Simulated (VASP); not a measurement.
# SnBr2 (P-3m1): band edges, masses and strain, part 4 of 11

The runs below take SnBr2 at its given cell and follow the band edges through several levels. The start is a computed cell from the Materials Project.

VASP 6.6.1, plane waves and PAW; the level of theory is named at each step.

So far, least gap on mesh and path (eV): step 3 (bands on a dense mesh, PBEsol) 1.75; step 5 (bands with spin-orbit coupling, PBEsol, spin-orbit coupling) 1.70.

### Step 7. Dielectric tensor, Born charges and zone-centre modes

This step: PBEsol; plane waves and PAW (Sn_d, Br) (VASP 6.6.1).

Perturbation theory gives the screening, the Born charges and the zone-centre modes; it wants a tight threshold.

INCAR

```
SYSTEM = SnBr2
PREC = Accurate
ENCUT = 400
EDIFF = 1E-08
NELM = 100
ISMEAR = 0
SIGMA = 0.02
LREAL = .FALSE.
ALGO = Normal
GGA = PS
NBANDS = 20
LORBIT = 11
LWAVE = .FALSE.
LCHARG = .FALSE.
KPAR = 4
IBRION = 8
LEPSILON = .TRUE.
```

POSCAR

```
SnBr2
1.0
    4.3298098040      0.0000000000      0.0000000000
   -2.1649049020      3.7497252830      0.0000000000
    0.0000000000      0.0000000000      6.5599050000
Sn Br
1 2
Direct
    0.0000000000      0.0000000000      0.5000000000
    0.6666666670      0.3333333330      0.2505099440
    0.3333333330      0.6666666670      0.7494900560
```

KPOINTS

```
Automatic mesh
0
Gamma
10 10 6
0 0 0
```

The projector-augmented-wave data sets are Sn_d and Br (PBE family, release 64).

Run with:

```
$ mpirun -np 4 vasp_std
```

Log:

```text
[... set-up lines as in an earlier step ...]
 entering main loop
       N       E                     dE             d eps       ncg     rms          rms(c)
DAV:   1     0.215536683297E+03    0.21554E+03   -0.11539E+04  2888   0.124E+03
DAV:   2     0.154185441932E+02   -0.20012E+03   -0.19237E+03  3340   0.312E+02
DAV:   3    -0.956518491112E+01   -0.24984E+02   -0.24593E+02  3484   0.114E+02
DAV:   4    -0.103971762763E+02   -0.83199E+00   -0.83030E+00  3340   0.243E+01
DAV:   5    -0.104166678191E+02   -0.19492E-01   -0.19488E-01  3608   0.379E+00    0.469E+00
DAV:   6    -0.101532514424E+02    0.26342E+00   -0.65649E-01  3852   0.502E+00    0.264E+00
DAV:   7    -0.101442385247E+02    0.90129E-02   -0.17880E-01  3656   0.207E+00    0.101E+00
DAV:   8    -0.101456124701E+02   -0.13739E-02   -0.21541E-02  3448   0.121E+00    0.137E-01
DAV:   9    -0.101456746026E+02   -0.62133E-04   -0.21413E-03  3304   0.327E-01    0.816E-02
DAV:  10    -0.101458158857E+02   -0.14128E-03   -0.27041E-04  3156   0.906E-02    0.369E-02
DAV:  11    -0.101458547901E+02   -0.38904E-04   -0.73332E-05  3300   0.571E-02    0.608E-03
DAV:  12    -0.101458561858E+02   -0.13957E-05   -0.89135E-06  3492   0.190E-02    0.343E-03
DAV:  13    -0.101458565466E+02   -0.36080E-06   -0.72553E-07  3592   0.471E-03    0.158E-03
DAV:  14    -0.101458567866E+02   -0.23997E-06   -0.49767E-07  3084   0.484E-03    0.580E-04
DAV:  15    -0.101458567972E+02   -0.10664E-07   -0.48818E-08  3444   0.165E-03    0.262E-04
DAV:  16    -0.101458568062E+02   -0.90172E-08   -0.62182E-09  2236   0.588E-04
   1 F= -.10145857E+02 E0= -.10145857E+02  d E =-.165179E-35
 Linear response reoptimize wavefunctions to high precision
DAV:   1    -0.101458568133E+02   -0.70281E-08   -0.91622E-10  2388   0.224E-04
DAV:   2    -0.101458568132E+02    0.31378E-10   -0.91479E-11  1728   0.769E-05
 Linear response G [H, r] |phi>, progress :
  Direction:   1
       N       E                     dE             d eps       ncg     rms
RMM:   1    -0.807164554216E+02   -0.80716E+02    0.55984E+02  3924   0.228E+02
RMM:   2    -0.993109105810E+02   -0.18594E+02   -0.58986E+01  5466   0.414E+01
RMM:   3    -0.997122105283E+02   -0.40130E+00   -0.22461E+00  5501   0.103E+01
RMM:   4    -0.997583880164E+02   -0.46177E-01   -0.14113E-01  6007   0.259E+00
RMM:   5    -0.997612550772E+02   -0.28671E-02   -0.27405E-02  6269   0.848E-01
RMM:   6    -0.997613849675E+02   -0.12989E-03   -0.28556E-03  6344   0.303E-01
RMM:   7    -0.997614687287E+02   -0.83761E-04   -0.51429E-04  6509   0.117E-01
RMM:   8    -0.997614784720E+02   -0.97433E-05   -0.26907E-04  6551   0.532E-02
RMM:   9    -0.997614824197E+02   -0.39478E-05   -0.28994E-05  6533   0.259E-02
RMM:  10    -0.997614849168E+02   -0.24970E-05    0.29997E-04  6283   0.144E-02
RMM:  11    -0.997614851934E+02   -0.27662E-06    0.38160E-05  6028   0.928E-03
RMM:  12    -0.997614856739E+02   -0.48054E-06    0.31856E-06  5383   0.552E-03
RMM:  13    -0.997614857218E+02   -0.47897E-07    0.12139E-05  4797   0.397E-03
RMM:  14    -0.997614856780E+02    0.43801E-07   -0.12012E-05  4542   0.315E-03
RMM:  15    -0.997614857777E+02   -0.99636E-07    0.10841E-05  4388   0.288E-03
RMM:  16    -0.997614859919E+02   -0.21420E-06    0.12740E-06  4352   0.273E-03
RMM:  17    -0.997614858746E+02    0.11724E-06   -0.35626E-06  4326   0.267E-03
RMM:  18    -0.997614863382E+02   -0.46355E-06   -0.10394E-05  4300   0.262E-03
RMM:  19    -0.997614858620E+02    0.47619E-06    0.26822E-05  4214   0.258E-03
 Linear response G [H, r] |phi>, progress :
  Direction:   2
       N       E                     dE             d eps       ncg     rms
RMM:   1    -0.795268132995E+02   -0.79527E+02    0.56917E+02  3926   0.227E+02
RMM:   2    -0.968104494022E+02   -0.17284E+02   -0.57062E+01  5436   0.410E+01
RMM:   3    -0.971354742008E+02   -0.32502E+00   -0.24720E+00  5502   0.101E+01
RMM:   4    -0.971491866522E+02   -0.13712E-01   -0.12262E-01  6071   0.257E+00
RMM:   5    -0.971519522516E+02   -0.27656E-02   -0.28690E-02  6231   0.840E-01
RMM:   6    -0.971516732617E+02    0.27899E-03   -0.32888E-03  6314   0.312E-01
RMM:   7    -0.971517423128E+02   -0.69051E-04   -0.75582E-04  6447   0.121E-01
RMM:   8    -0.971517464010E+02   -0.40882E-05   -0.34109E-04  6521   0.558E-02
RMM:   9    -0.971517418470E+02    0.45540E-05   -0.84988E-05  6546   0.267E-02
RMM:  10    -0.971517395193E+02    0.23277E-05    0.51174E-05  6328   0.152E-02
RMM:  11    -0.971517386610E+02    0.85823E-06    0.15557E-04  6076   0.930E-03
RMM:  12    -0.971517386659E+02   -0.48862E-08    0.60675E-05  5475   0.551E-03
RMM:  13    -0.971517388210E+02   -0.15508E-06    0.36087E-05  4854   0.311E-03
RMM:  14    -0.971517393965E+02   -0.57553E-06    0.53284E-06  4665   0.230E-03
RMM:  15    -0.971517390913E+02    0.30523E-06    0.64923E-06  4461   0.196E-03
RMM:  16    -0.971517393510E+02   -0.25969E-06   -0.75921E-06  4371   0.179E-03
RMM:  17    -0.971517393001E+02    0.50939E-07   -0.92483E-08  4322   0.173E-03
RMM:  18    -0.971517393515E+02   -0.51441E-07   -0.12641E-05  4215   0.167E-03
RMM:  19    -0.971517393553E+02   -0.37725E-08   -0.60335E-06  4137   0.164E-03
 Linear response G [H, r] |phi>, progress :
  Direction:   3
       N       E                     dE             d eps       ncg     rms
RMM:   1    -0.820661742174E+02   -0.82066E+02    0.54175E+02  3943   0.226E+02
RMM:   2    -0.980324582088E+02   -0.15966E+02   -0.52630E+01  5395   0.407E+01
RMM:   3    -0.984008597333E+02   -0.36840E+00   -0.24070E+00  5546   0.104E+01
RMM:   4    -0.984206893536E+02   -0.19830E-01   -0.12410E-01  6009   0.279E+00
RMM:   5    -0.984247817482E+02   -0.40924E-02   -0.28248E-02  6245   0.926E-01
RMM:   6    -0.984249575390E+02   -0.17579E-03   -0.29813E-03  6177   0.342E-01
RMM:   7    -0.984251002214E+02   -0.14268E-03   -0.61570E-04  6376   0.129E-01
RMM:   8    -0.984251050351E+02   -0.48137E-05   -0.37746E-05  6283   0.592E-02
RMM:   9    -0.984251108586E+02   -0.58235E-05   -0.12179E-05  6281   0.261E-02
RMM:  10    -0.984251111805E+02   -0.32188E-06    0.18075E-04  5911   0.139E-02
RMM:  11    -0.984251116757E+02   -0.49515E-06    0.88064E-05  5830   0.766E-03
RMM:  12    -0.984251116893E+02   -0.13622E-07    0.45255E-05  5071   0.450E-03
RMM:  13    -0.984251116899E+02   -0.64280E-09    0.67638E-06  4627   0.203E-03
RMM:  14    -0.984251117184E+02   -0.28453E-07    0.10781E-05  4340   0.133E-03
RMM:  15    -0.984251117008E+02    0.17609E-07   -0.15508E-06  4112   0.968E-04
RMM:  16    -0.984251118002E+02   -0.99400E-07    0.10813E-05  4034   0.837E-04
RMM:  17    -0.984251116339E+02    0.16629E-06    0.85271E-08  4055   0.756E-04
[...]
dielectric tensor                  component  2 :    -0.376     5.693     0.000
 Linear response to external field, progress :
  Direction:   3
       N       E                     dE             d eps       ncg     rms          rms(c)
RMM:   1    -0.107980777212E+01   -0.10798E+01   -0.36487E+00  4679   0.763E+00
RMM:   2    -0.135279246143E+01   -0.27298E+00   -0.94958E-02  5547   0.169E+00    0.285E+00
RMM:   3    -0.847532074506E+00    0.50526E+00   -0.40366E-01  5119   0.283E+00    0.120E+00
RMM:   4    -0.832998414378E+00    0.14534E-01   -0.45877E-02  5526   0.989E-01    0.698E-01
RMM:   5    -0.853948219067E+00   -0.20950E-01   -0.17955E-02  5446   0.612E-01    0.150E-01
RMM:   6    -0.861665344353E+00   -0.77171E-02   -0.10099E-03  5563   0.162E-01    0.854E-02
RMM:   7    -0.867809094743E+00   -0.61438E-02   -0.56463E-04  5228   0.132E-01    0.260E-02
RMM:   8    -0.868313448825E+00   -0.50435E-03   -0.48956E-05  5443   0.376E-02    0.118E-02
RMM:   9    -0.868331746111E+00   -0.18297E-04   -0.18601E-06  5353   0.134E-02    0.258E-03
RMM:  10    -0.868331300255E+00    0.44586E-06   -0.20649E-05  5457   0.552E-03    0.151E-03
RMM:  11    -0.868306859871E+00    0.24440E-04    0.30969E-06  5240   0.220E-03    0.415E-04
RMM:  12    -0.868304391416E+00    0.24685E-05   -0.14133E-05  5436   0.894E-04    0.133E-04
RMM:  13    -0.868298564649E+00    0.58268E-05    0.17358E-08  5131   0.382E-04    0.765E-05
RMM:  14    -0.868297811406E+00    0.75324E-06   -0.45857E-06  4435   0.175E-04    0.176E-05
RMM:  15    -0.868297096974E+00    0.71443E-06    0.18582E-06  3995   0.107E-04    0.191E-05
RMM:  16    -0.868297269604E+00   -0.17263E-06   -0.17679E-06  1990   0.658E-05    0.845E-06
 change of polarisation eV/A/(eV/A) component  3 :     0.102    -0.085     1.569
 dielectric tensor                  component  3 :     0.174    -0.144     3.666
 Linear response DOF=           4
 Linear response progress:
  Degree of freedom:   1/  4
       N       E                     dE             d eps       ncg     rms          rms(c)
RMM:   1    -0.215878522540E+00   -0.21588E+00    0.15880E-01  8562   0.905E+00
RMM:   2    -0.219665111333E+00   -0.37866E-02   -0.13907E-02 12414   0.751E-01    0.650E-02
RMM:   3    -0.219355452681E+00    0.30966E-03   -0.10359E-03 13204   0.206E-01    0.318E-02
RMM:   4    -0.219016184131E+00    0.33927E-03   -0.10304E-04 13357   0.678E-02    0.105E-02
RMM:   5    -0.218980967740E+00    0.35216E-04   -0.11135E-05 14013   0.216E-02    0.516E-03
RMM:   6    -0.218987589929E+00   -0.66222E-05   -0.21037E-06 13116   0.823E-03    0.146E-03
RMM:   7    -0.218991915956E+00   -0.43260E-05   -0.14150E-07 14540   0.306E-03    0.735E-04
RMM:   8    -0.218992157261E+00   -0.24130E-06   -0.23784E-07 13367   0.148E-03    0.104E-04
RMM:   9    -0.218992205657E+00   -0.48396E-07   -0.96003E-09 14897   0.615E-04    0.325E-05
RMM:  10    -0.218992753569E+00   -0.54791E-06   -0.85091E-08 14075   0.294E-04    0.250E-05
RMM:  11    -0.218992630140E+00    0.12343E-06   -0.95196E-09 14378   0.155E-04    0.122E-05
RMM:  12    -0.218992660736E+00   -0.30596E-07   -0.24248E-08 14041   0.815E-05    0.160E-06
RMM:  13    -0.218992662824E+00   -0.20874E-08   -0.10830E-08 14904   0.465E-05    0.111E-06
 first order change of Fermi-energy   0.10365E-04
 force on displaced ion       1 direction 1 :  -0.917   0.000   0.000
 Born effective charge ion    1 direction 1 :   4.280   0.000   0.000
 Linear response progress:
  Degree of freedom:   2/  4
       N       E                     dE             d eps       ncg     rms          rms(c)
RMM:   1    -0.224910351417E+00   -0.22491E+00    0.22189E-01  3639   0.967E+00
RMM:   2    -0.228693214005E+00   -0.37829E-02   -0.15265E-02  5239   0.772E-01    0.118E-01
RMM:   3    -0.228211001203E+00    0.48221E-03   -0.12909E-03  5670   0.219E-01    0.905E-02
RMM:   4    -0.228081151698E+00    0.12985E-03   -0.10168E-04  5620   0.652E-02    0.473E-02
RMM:   5    -0.228132818326E+00   -0.51667E-04   -0.36504E-05  5366   0.345E-02    0.864E-03
RMM:   6    -0.228194769134E+00   -0.61951E-04   -0.48708E-06  5547   0.123E-02    0.503E-03
RMM:   7    -0.228239339398E+00   -0.44570E-04   -0.77173E-07  5316   0.541E-03    0.624E-04
RMM:   8    -0.228236084259E+00    0.32551E-05   -0.95009E-07  5867   0.179E-03    0.237E-04
RMM:   9    -0.228235752423E+00    0.33184E-06   -0.25916E-07  5551   0.904E-04    0.131E-04
RMM:  10    -0.228236168761E+00   -0.41634E-06   -0.40209E-07  6061   0.275E-04    0.686E-05
RMM:  11    -0.228236950815E+00   -0.78205E-06   -0.24913E-07  5549   0.184E-04    0.220E-05
RMM:  12    -0.228236708143E+00    0.24267E-06   -0.85219E-08  5963   0.639E-05    0.512E-06
RMM:  13    -0.228236684478E+00    0.23665E-07   -0.19249E-08  5806   0.306E-05    0.365E-06
RMM:  14    -0.228236674918E+00    0.95592E-08   -0.51529E-09  6173   0.161E-05    0.929E-07
 first order change of Fermi-energy   0.30823E-04
 force on displaced ion       1 direction 3 :  -0.000  -0.000  -5.338
 Born effective charge ion    1 direction 3 :   0.000  -0.000   1.471
 Linear response progress:
  Degree of freedom:   3/  4
       N       E                     dE             d eps       ncg     rms          rms(c)
RMM:   1    -0.140027129014E+00   -0.14003E+00    0.98124E-02 27752   0.166E+00
RMM:   2    -0.140295248052E+00   -0.26812E-03   -0.11301E-03 20683   0.263E-01    0.516E-02
RMM:   3    -0.140552279556E+00   -0.25703E-03   -0.13010E-04 22667   0.934E-02    0.268E-02
RMM:   4    -0.140827398218E+00   -0.27512E-03   -0.86713E-05 23893   0.580E-02    0.599E-03
RMM:   5    -0.140823202839E+00    0.41954E-05   -0.10399E-05 24847   0.204E-02    0.269E-03
RMM:   6    -0.140813841503E+00    0.93613E-05   -0.15911E-07 24327   0.207E-03    0.108E-03
RMM:   7    -0.140816077587E+00   -0.22361E-05   -0.12030E-06 23625   0.102E-03    0.380E-04
RMM:   8    -0.140814511139E+00    0.15664E-05    0.24607E-06 24595   0.438E-04    0.349E-05
RMM:   9    -0.140814515432E+00   -0.42928E-08    0.81370E-07 25510   0.180E-04    0.206E-05
RMM:  10    -0.140814483003E+00    0.32429E-07   -0.11278E-07 25814   0.805E-05    0.535E-06
RMM:  11    -0.140814507097E+00   -0.24095E-07    0.14386E-07 23932   0.476E-05    0.310E-06
RMM:  12    -0.140814518190E+00   -0.11093E-07    0.78976E-09 24205   0.178E-05    0.853E-07
RMM:  13    -0.140814515916E+00    0.22743E-08   -0.18720E-10 17462   0.128E-05    0.298E-07
 first order change of Fermi-energy  -0.20512E-04
 force on displaced ion       2 direction 1 :  -1.565  -0.000  -0.000
 Born effective charge ion    2 direction 1 :  -2.140  -0.000  -0.000
 Linear response progress:
  Degree of freedom:   4/  4
       N       E                     dE             d eps       ncg     rms          rms(c)
RMM:   1    -0.156064127071E+00   -0.15606E+00    0.89940E-02  6510   0.166E+00
RMM:   2    -0.156088617132E+00   -0.24490E-04   -0.88685E-04  5061   0.255E-01    0.863E-02
RMM:   3    -0.156158723086E+00   -0.70106E-04   -0.20675E-04  5024   0.109E-01    0.506E-02
RMM:   4    -0.156243380077E+00   -0.84657E-04   -0.78636E-05  5673   0.527E-02    0.228E-02
RMM:   5    -0.156267764626E+00   -0.24385E-04   -0.16417E-05  5524   0.249E-02    0.436E-03
RMM:   6    -0.156252685805E+00    0.15079E-04   -0.76046E-07  5624   0.463E-03    0.215E-03
RMM:   7    -0.156243343145E+00    0.93427E-05   -0.31976E-07  5398   0.276E-03    0.556E-04
RMM:   8    -0.156244973056E+00   -0.16299E-05   -0.51370E-08  5549   0.680E-04    0.327E-04
RMM:   9    -0.156245420840E+00   -0.44778E-06   -0.69800E-09  5314   0.466E-04    0.805E-05
RMM:  10    -0.156245576984E+00   -0.15614E-06   -0.55082E-08  5747   0.134E-04    0.373E-05
RMM:  11    -0.156245472840E+00    0.10414E-06   -0.88057E-08  5496   0.843E-05    0.108E-05
RMM:  12    -0.156245518420E+00   -0.45580E-07   -0.83099E-08  5799   0.354E-05    0.474E-06
RMM:  13    -0.156245522775E+00   -0.43546E-08    0.17670E-08  5157   0.216E-05    0.167E-06
 first order change of Fermi-energy   0.88263E+01
 force on displaced ion       2 direction 3 :   0.000  -0.000  -3.283
 Born effective charge ion    2 direction 3 :   0.000  -0.000  -0.736
 Born effective charges drift removed
 Linear response finished
```

Run time: 5.2 min. Hardware: 4 MPI ranks of Intel Xeon 6975P-C (Granite Rapids), shared host; peak memory 4 GiB.

(Continued in part 5 of 11.)

[Lines on the potential files, build, host, timing and source positions are cut from VASP's logs without a mark.]

[Logs are printed without paths, hosts, clocks, repeated set-up lines and the standing remarks that a program may print on its own settings, such as how far it seeks lower states.]

[Hosts, paths, dates, database ids (printed as entryN), source tags and the programs' standing remarks are cut or masked in the printed files.]

[In band tables of VASP the shares of atoms and orbitals are scaled to a sum of 1 inside the atoms' spheres.]

[Gaps and slopes under strain along one axis are those of the sampled path and mesh points; where strain splits equal valleys, another of them can be the edge.]
